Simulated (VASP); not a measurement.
Given:

```xyz
2
Lattice="0.0000 2.8057 2.8057 2.8057 0.0000 2.8057 2.8057 2.8057 0.0000" Properties=species:S:1:pos:R:3 pbc="T T T"
Rb     0.0000     0.0000     0.0000
F      2.8057     2.8057     2.8057
```

All values below come from PBEsol GGA, VASP's PBE PAW potentials (set 64) (plane waves; VASP 6.6.1). Numerical set-up: 520 eV cut-off, Gaussian smearing of 0.050 eV, potentials Rb_sv F.

Give the energies of bands 3 to 11 at the high-symmetry points, in eV from the valence-band maximum.

| band | Γ | X | U | L | W |
|---|---|---|---|---|---|
| 3 | -6.86 | -7.77 | -7.62 | -7.39 | -7.50 |
| 4 | -6.86 | -7.21 | -7.27 | -6.91 | -7.50 |
| 5 | -6.86 | -7.21 | -7.10 | -6.91 | -7.02 |
| 6 | -0.11 | -0.05 | -0.35 | -0.81 | -0.53 |
| 7 | -0.11 | -0.05 | -0.25 | -0.51 | -0.05 |
| 8 | -0.11 | 0.00 | -0.04 | -0.51 | -0.05 |
| 9 | 5.61 | 7.22 | 8.07 | 8.06 | 8.98 |
| 10 | 9.89 | 9.31 | 10.14 | 10.53 | 8.98 |
| 11 | 9.89 | 11.38 | 10.25 | 11.40 | 10.42 |

The gap is indirect, 5.61 eV, from the valence maximum at X to the conduction minimum at Γ.

Measured: gap 10.30 eV (computed value off by -4.69 eV), as given by Aguado et al., (1998), arXiv:cond-mat/9809176.

The compound is RbF in the rock salt structure. It was relaxed first.
